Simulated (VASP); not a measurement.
# LuBi (Fm-3m) in VASP: further runs

Aim: see how the results for LuBi move with the level of theory and the settings. Levels: rev-vdW-DF2, PBEsol. Tasks: band structure.

Everything below comes from runs of VASP 6.6.1. Logs are shortened: lines on timing, memory, paths and dates and some standing lists are left out, and cuts for length are marked.

### Step 1. The crystal as given

The structure is cubic, space group Fm-3m (No. 225). The conventional cell has a = 6.204 Å, b = 6.204 Å, c = 6.204 Å, α = 90.00°, β = 90.00°, γ = 90.00°. Bi (site symmetry m-3m) is surrounded by 6 Lu at 3.10 Å. Lu (site symmetry m-3m) has 6 Bi at 3.10 Å as nearest neighbours.

The cell comes from a database or a generator and needn't be the stable form of this composition.

### Step 2. Band structure, rev-vdW-DF2

POSCAR reads:

```
LuBi
1.0
    0.0000000000      3.1019669897      3.1019669897
    3.1019669897      0.0000000000      3.1019669897
    3.1019669897      3.1019669897      0.0000000000
Bi Lu
1 1
Cartesian
    0.0000000000      0.0000000000      0.0000000000
    3.1019669897      3.1019669897      3.1019669897
```

INCAR.step1 reads:

```
SYSTEM = LuBi
AGGAC    = 0.0          
ALGO     = Normal         ! electronic algorithm
AMIX     = 0.2          
EDIFF    = 1E-6           ! SCF threshold, eV
ENCUT    = 520            ! plane-wave cutoff, eV
GGA      = MK             ! functional
IMIX     = 1            
ISIF     = 2              ! what is computed and relaxed
ISMEAR   = 1              ! smearing method
ISYM     = 1            
LASPH    = .TRUE.         ! aspherical terms in the spheres
LCHARG   = .TRUE.         ! write CHGCAR
LREAL    = .FALSE.        ! projectors in reciprocal space
LUSE_VDW = .TRUE.       
LWAVE    = .FALSE.        ! write WAVECAR
NBANDS   = 19             ! bands
NELM     = 80             ! most SCF steps
PARAM1   = 0.1234       
PARAM2   = 0.711357     
PREC     = Accurate       ! precision mode
SIGMA    = 0.2            ! smearing width, eV
ZAB_VDW  = -1.8867
```

KPOINTS.step1 reads:

```
k-points
0
G
  8 8 8
  0 0 0
```

INCAR.step2 reads:

```
SYSTEM = LuBi
AGGAC    = 0.0          
ALGO     = Normal         ! electronic algorithm
AMIX     = 0.2          
EDIFF    = 1E-6           ! SCF threshold, eV
ENCUT    = 520            ! plane-wave cutoff, eV
GGA      = MK             ! functional
ICHARG   = 11             ! starting density
IMIX     = 1            
ISIF     = 2              ! what is computed and relaxed
ISMEAR   = 0              ! smearing method
ISYM     = 1            
LASPH    = .TRUE.         ! aspherical terms in the spheres
LCHARG   = .FALSE.        ! write CHGCAR
LREAL    = .FALSE.        ! projectors in reciprocal space
LUSE_VDW = .TRUE.       
LWAVE    = .FALSE.        ! write WAVECAR
NBANDS   = 19             ! bands
NELM     = 80             ! most SCF steps
PARAM1   = 0.1234       
PARAM2   = 0.711357     
PREC     = Accurate       ! precision mode
SIGMA    = 0.05           ! smearing width, eV
ZAB_VDW  = -1.8867
```

KPOINTS.step2 reads:

```
path GXWKGLUWLK,UX
20
line-mode
reciprocal
 0.0000000000  0.0000000000  0.0000000000  G
 0.5000000000  0.0000000000  0.5000000000  X

 0.5000000000  0.0000000000  0.5000000000  X
 0.5000000000  0.2500000000  0.7500000000  W

 0.5000000000  0.2500000000  0.7500000000  W
 0.3750000000  0.3750000000  0.7500000000  K

 0.3750000000  0.3750000000  0.7500000000  K
 0.0000000000  0.0000000000  0.0000000000  G

 0.0000000000  0.0000000000  0.0000000000  G
 0.5000000000  0.5000000000  0.5000000000  L

 0.5000000000  0.5000000000  0.5000000000  L
 0.6250000000  0.2500000000  0.6250000000  U

 0.6250000000  0.2500000000  0.6250000000  U
 0.5000000000  0.2500000000  0.7500000000  W

 0.5000000000  0.2500000000  0.7500000000  W
 0.5000000000  0.5000000000  0.5000000000  L

 0.5000000000  0.5000000000  0.5000000000  L
 0.3750000000  0.3750000000  0.7500000000  K

 0.6250000000  0.2500000000  0.6250000000  U
 0.5000000000  0.0000000000  0.5000000000  X
```

Potentials or basis: VASP PAW PBE potentials, release 64 (Bi_d, Lu_3), 4f in core.

Run with:

```
cat potpaw_PBE.64/Bi_d/POTCAR potpaw_PBE.64/Lu_3/POTCAR > POTCAR
cp INCAR.step1 INCAR
cp KPOINTS.step1 KPOINTS
mpirun -np 1 vasp_std > vasp.out
cp INCAR.step2 INCAR
cp KPOINTS.step2 KPOINTS
mpirun -np 1 vasp_std > vasp.out
```

OUTCAR:

```text
SYSTEM = LuBi
   AMIX = 0.2
   EDIFF = 1E-6
   ENCUT = 520
   GGA = MK
   ICHARG = 11
   IMIX = 1
   ISIF = 2
   ISMEAR = 0
   ISYM = 1
   LASPH = .TRUE.
   LREAL = .FALSE.
   NELM = 80
   PREC = Accurate

 ion  position               nearest neighbor table
   1  0.000  0.000  0.000-   2 3.10   2 3.10   2 3.10   2 3.10   2 3.10   2 3.10
   2  0.500  0.500  0.500-   1 3.10   1 3.10   1 3.10   1 3.10   1 3.10   1 3.10

  LATTYP: Found a face centered cubic cell.
 ALAT       =     6.2039339794

  Lattice vectors:

 A1 = (   0.0000000000,   3.1019669897,   3.1019669897)
 A2 = (   3.1019669897,   0.0000000000,   3.1019669897)
 A3 = (   3.1019669897,   3.1019669897,   0.0000000000)

Analysis of symmetry for initial positions (statically):
=====================================================================
 Subroutine PRICEL returns:
 Original cell was already a primitive cell.

 Routine SETGRP: Setting up the symmetry group for a
 face centered cubic supercell.

 Subroutine GETGRP returns: Found 48 space group operations
 (whereof 48 operations were pure point group operations)
 out of a pool of 48 trial point group operations.

The static configuration has the point symmetry O_h .

Analysis of symmetry for dynamics (positions and initial velocities):
=====================================================================
 Subroutine PRICEL returns:
 Original cell was already a primitive cell.

 Routine SETGRP: Setting up the symmetry group for a
 face centered cubic supercell.

 Subroutine GETGRP returns: Found 48 space group operations
 (whereof 48 operations were pure point group operations)
 out of a pool of 48 trial point group operations.

The dynamic configuration has the point symmetry O_h .

 Subroutine INISYM returns: Found 48 space group operations
 (whereof 48 operations are pure point group operations),
 and found     1 'primitive' translations

----------------------------------------------------------------------------------------

                                     Primitive cell

  volume of cell :      59.6955

  direct lattice vectors                    reciprocal lattice vectors
     0.000000000  3.101966990  3.101966990    -0.161188047  0.161188047  0.161188047
     3.101966990  0.000000000  3.101966990     0.161188047 -0.161188047  0.161188047
     3.101966990  3.101966990  0.000000000     0.161188047  0.161188047 -0.161188047

  length of vectors
     4.386843787  4.386843787  4.386843787     0.279185886  0.279185886  0.279185886

  position of ions in fractional coordinates (direct lattice)
     0.000000000  0.000000000  0.000000000
     0.500000000  0.500000000  0.500000000

  ion indices of the primitive-cell ions
   primitive index   ion index
                 1           1
                 2           2

----------------------------------------------------------------------------------------

 KPOINTS: path GXWKGLUWLK,UX

Interpolating k-points between supplied coordinates.

 Line segments in fractional coordinates (reciprocal lattice):
    0.000000  0.000000  0.000000  ...  0.500000  0.000000  0.500000
    0.500000  0.000000  0.500000  ...  0.500000  0.250000  0.750000
    0.500000  0.250000  0.750000  ...  0.375000  0.375000  0.750000
    0.375000  0.375000  0.750000  ...  0.000000  0.000000  0.000000
    0.000000  0.000000  0.000000  ...  0.500000  0.500000  0.500000
    0.500000  0.500000  0.500000  ...  0.625000  0.250000  0.625000
    0.625000  0.250000  0.625000  ...  0.500000  0.250000  0.750000
    0.500000  0.250000  0.750000  ...  0.500000  0.500000  0.500000
    0.500000  0.500000  0.500000  ...  0.375000  0.375000  0.750000
    0.625000  0.250000  0.625000  ...  0.500000  0.000000  0.500000

 Generated    20 points on each line segment, for a total of    200 k-points:

 Following reciprocal coordinates:
            Coordinates               Weight
  0.000000  0.000000  0.000000      0.005000
  0.026316  0.000000  0.026316      0.005000
  0.052632  0.000000  0.052632      0.005000
  0.078947  0.000000  0.078947      0.005000
  0.105263  0.000000  0.105263      0.005000
  0.131579  0.000000  0.131579      0.005000
[... 16 lines left out ...]
  0.500000  0.026316  0.526316      0.005000
  0.500000  0.039474  0.539474      0.005000
 [... further k-points ...]
   k-points           NKPTS =    200   k-points in BZ     NKDIM =    200   number of bands    NBANDS=     19
   number of dos      NEDOS =    301   number of ions     NIONS =      2
   total plane-waves  NPLWV =  46656
   dimension x,y,z NGX =    36 NGY =   36 NGZ =   36
   dimension x,y,z NGXF=    72 NGYF=   72 NGZF=   72
   ions per type =               1   1
   NGX,Y,Z   is equivalent  to a cutoff of  13.64, 13.64, 13.64 a.u.
   NGXF,Y,Z  is equivalent  to a cutoff of  27.29, 27.29, 27.29 a.u.
 SYSTEM =  LuBi
   PREC   = accura    normal or accurate (medium, high low for compatibility)
   ISTART =      0    job   : 0-new  1-cont  2-samecut
   ICHARG =     11    charge: 1-file 2-atom 10-const
   ISPIN  =      1    spin polarized calculation?
   LNONCOLLINEAR =      F non collinear calculations
   LSORBIT =      F    spin-orbit coupling
   LASPH  =      T    aspherical Exc in radial PAW
   ENCUT  =  520.0 eV  38.22 Ry    6.18 a.u.   8.16  8.16  8.16*2*pi/ulx,y,z
   NELM   =     80;   NELMIN=  2; NELMDL=  0     # of ELM steps
   EDIFF  = 0.1E-05   stopping-criterion for ELM
   LREAL  =      F    real-space projection
   EDIFFG = 0.1E-04   stopping-criterion for IOM
   NSW    =      0    number of steps for IOM
   IBRION =     -1    ionic relax: 0-MD 1-quasi-New 2-CG
   NFREE  =      0    steps in history (QN), initial steepest desc. (CG)
   ISIF   =      2    stress and relaxation
   ISYM   =      1    0-nonsym 1-usesym 2-fastsym
   POTIM  = 0.5000    time-step for ionic-motion
   TEBEG  =    0.0;   TEEND  =   0.0 temperature during run
   PSTRESS=    0.0 pullay stress
   NELECT =      24.0000    total number of electrons
   NUPDOWN=      -1.0000    fix difference up-down
   EMIN   =  10.00;   EMAX   =-10.00  energy-range for DOS
   EFERMI =   0.00;   METHOD = LEGACY
   ISMEAR =     0;   SIGMA  =   0.05  broadening in eV -4-tet -1-fermi 0-gaus
   EFERMI_NEDOS =   21; number of points for ismear=-14 and -15
   IALGO  =     38    algorithm
   IMIX   =      1    mixing-type and parameters
     AMIX     =   0.20;   BMIX     =  1.00
     AMIX_MAG =   0.80;   BMIX_MAG =  1.00
  volume/ion in A,a.u.               =      29.85       201.42
  Fermi-wavevector in a.u.,A,eV,Ry     =   1.208272  2.283303 19.863437  1.459921
  Thomas-Fermi vector in A             =   2.343885
   LORBIT       =      0    0 simple, 1 ext, 2 COOP (PROOUT), +10 PAW based schemes
   GGA     = MK    functional components
   LHFCALC =     F    Hartree Fock is set to
   AEXX    =    0.0000 exact exchange contribution
   IVDW_NL    =     1    kernel type
   BPARAM     = 6.3000
   IVDW    =     0    specifies the selected vdW correction
   LEPSILON=     F    determine dielectric tensor
   LRPA    =     F    only Hartree local field effects (RPA)
 non-spin polarized calculation
 Gauss-broadening in eV      SIGMA  =   0.05
  energy-cutoff  :      520.00
  volume of cell :       59.70
 maximum number of plane-waves:      1639
 NGX is ok and might be reduce to    36

 number of electron      23.9999997 magnetization

 Free energy of the ion-electron system (eV)
  ---------------------------------------------------
  ext. energy  EPLUGINS =         0.00000000
  ---------------------------------------------------
  free energy    TOTEN  =        -4.23103612 eV

  energy without entropy =       -4.23041528  energy(sigma->0) =       -4.23072570

 E-fermi :   5.5853     XC(G=0): -10.0744

 val. band max:        5.5847140266   @ k =   0.5724   0.1447   0.5724
 cond. band min:       5.6154051594   @ k =   0.0789   0.0000   0.0789
 fundamental gap:      0.0306911328
 Fermi energy:         5.5853470992

 k-point     1 :       0.0000    0.0000    0.0000
  band No.  band energies     occupation
      1     -22.2421      2.00000
      2     -22.2421      2.00000
      3     -22.2421      2.00000
      4     -16.7179      2.00000
      5     -16.7179      2.00000
      6     -16.6596      2.00000
[... 11 lines left out ...]
     18       7.3125      0.00000
     19      11.6265      0.00000

 k-point     2 :       0.0263    0.0000    0.0263
  band No.  band energies     occupation
      1     -22.2426      2.00000
      2     -22.2422      2.00000
      3     -22.2422      2.00000
      4     -16.7178      2.00000
      5     -16.7173      2.00000
      6     -16.6597      2.00000
[... 11 lines left out ...]
     18       7.6208      0.00000
     19      11.6585      0.00000

 k-point     3 :       0.0526    0.0000    0.0526
  band No.  band energies     occupation
      1     -22.2443      2.00000
      2     -22.2426      2.00000
      3     -22.2426      2.00000
      4     -16.7176      2.00000
      5     -16.7156      2.00000
      6     -16.6598      2.00000
[... 11 lines left out ...]
     18       8.2396      0.00000
     19      11.7527      0.00000

 k-point     4 :       0.0789    0.0000    0.0789
  band No.  band energies     occupation
      1     -22.2469      2.00000
      2     -22.2431      2.00000
      3     -22.2431      2.00000
      4     -16.7173      2.00000
      5     -16.7131      2.00000
      6     -16.6601      2.00000
[... 407 lines left out ...]
     18       9.7919      0.00000
     19      15.5270      0.00000

 k-point    23 :       0.5000    0.0263    0.5263
  band No.  band energies     occupation
      1     -22.2805      2.00000
      2     -22.2584      2.00000
      3     -22.2583      2.00000
      4     -16.7204      2.00000
      5     -16.7078      2.00000
      6     -16.6673      2.00000
[... 11 lines left out ...]
     18       9.7940      0.00000
     19      15.4970      0.00000

 k-point    24 :       0.5000    0.0395    0.5395
  band No.  band energies     occupation
      1     -22.2803      2.00000
      2     -22.2587      2.00000
      3     -22.2585      2.00000
      4     -16.7201      2.00000
      5     -16.7073      2.00000
      6     -16.6670      2.00000
[... 11 lines left out ...]
     18       9.7982      0.00000
     19      15.3777      0.00000

 [... further k-points ...]

------------------------ aborting loop because EDIFF is reached ----------------------------------------

  FORCE on cell =-STRESS in cart. coord.  units (eV):
  Direction    XX          YY          ZZ          XY          YZ          ZX
  --------------------------------------------------------------------------------------
  -------------------------------------------------------------------------------------
  Total       -1.6359724     -1.6359724     -1.6359724     -0.0000000     -0.0000000      0.0000000
  in kB      -43.9081412    -43.9081412    -43.9081412     -0.0000000     -0.0000000      0.0000000
  external PRESSURE =     -43.9081412 kB  Pullay stress =       0.0000000 kB

 VOLUME and BASIS-vectors are now :
 -----------------------------------------------------------------------------
  energy-cutoff  :      520.00
  volume of cell :       59.70
      direct lattice vectors                 reciprocal lattice vectors
     0.000000000  3.101966990  3.101966990    -0.161188047  0.161188047  0.161188047
     3.101966990  0.000000000  3.101966990     0.161188047 -0.161188047  0.161188047
     3.101966990  3.101966990  0.000000000     0.161188047  0.161188047 -0.161188047

 POSITION                                       TOTAL-FORCE (eV/Angst)
 -----------------------------------------------------------------------------------
      0.00000      0.00000      0.00000        -0.000000      0.000000      0.000000
      3.10197      3.10197      3.10197         0.000000      0.000000     -0.000000
 -----------------------------------------------------------------------------------
    total drift:                                0.000000     -0.000000     -0.000000

  FREE ENERGIE OF THE ION-ELECTRON SYSTEM (eV)
  ---------------------------------------------------
  free  energy   TOTEN  =        -4.2310361206 eV

  energy  without entropy=       -4.2304152840  energy(sigma->0) =       -4.23072570

Total vdW correction in eV:      3.9237995
```

Wall time 8.2 min (1 thread of Intel Xeon Platinum 8375C at 2.90GHz (Ice Lake), shared host); peak memory 0.64 GiB.

Results:

```yaml
Band_gap_along_the_path: none (metal or under the smearing width)
```

Levels at the corners of the path, in eV from the Fermi level:
```csv
point,band 10,band 11,band 12,band 13,band 14,band 15
Γ,0.80,0.80,0.80,1.16,1.16,1.16
X,-3.34,-0.98,-0.98,-0.37,1.31,2.76
X,-3.34,-0.98,-0.98,-0.37,1.31,2.76
W,-2.76,-2.74,-2.74,2.16,2.33,2.33
W,-2.76,-2.74,-2.74,2.16,2.33,2.33
K,-3.19,-3.06,-1.47,0.78,3.01,3.10
K,-3.19,-3.06,-1.47,0.78,3.01,3.10
Γ,0.80,0.80,0.80,1.16,1.16,1.16
Γ,0.80,0.80,0.80,1.16,1.16,1.16
L,-4.89,-1.83,-1.83,2.64,2.82,2.82
L,-4.89,-1.83,-1.83,2.64,2.82,2.82
U,-3.19,-3.06,-1.47,0.78,3.01,3.10
U,-3.19,-3.06,-1.47,0.78,3.01,3.10
W,-2.76,-2.74,-2.74,2.16,2.33,2.33
W,-2.76,-2.74,-2.74,2.16,2.33,2.33
L,-4.89,-1.83,-1.83,2.64,2.82,2.82
L,-4.89,-1.83,-1.83,2.64,2.82,2.82
K,-3.19,-3.06,-1.47,0.78,3.01,3.10
U,-3.19,-3.06,-1.47,0.78,3.01,3.10
X,-3.34,-0.98,-0.98,-0.37,1.31,2.76
```

Caveat: the log is that of the step along the path at fixed density, whose energy, stress, charges and moments have no meaning; the PAW data sets were made with another functional, which shifts forces and pressure a little; spin-orbit coupling is left out, which moves the levels of the heavy elements.

(Part 1 of 2 ends here.)
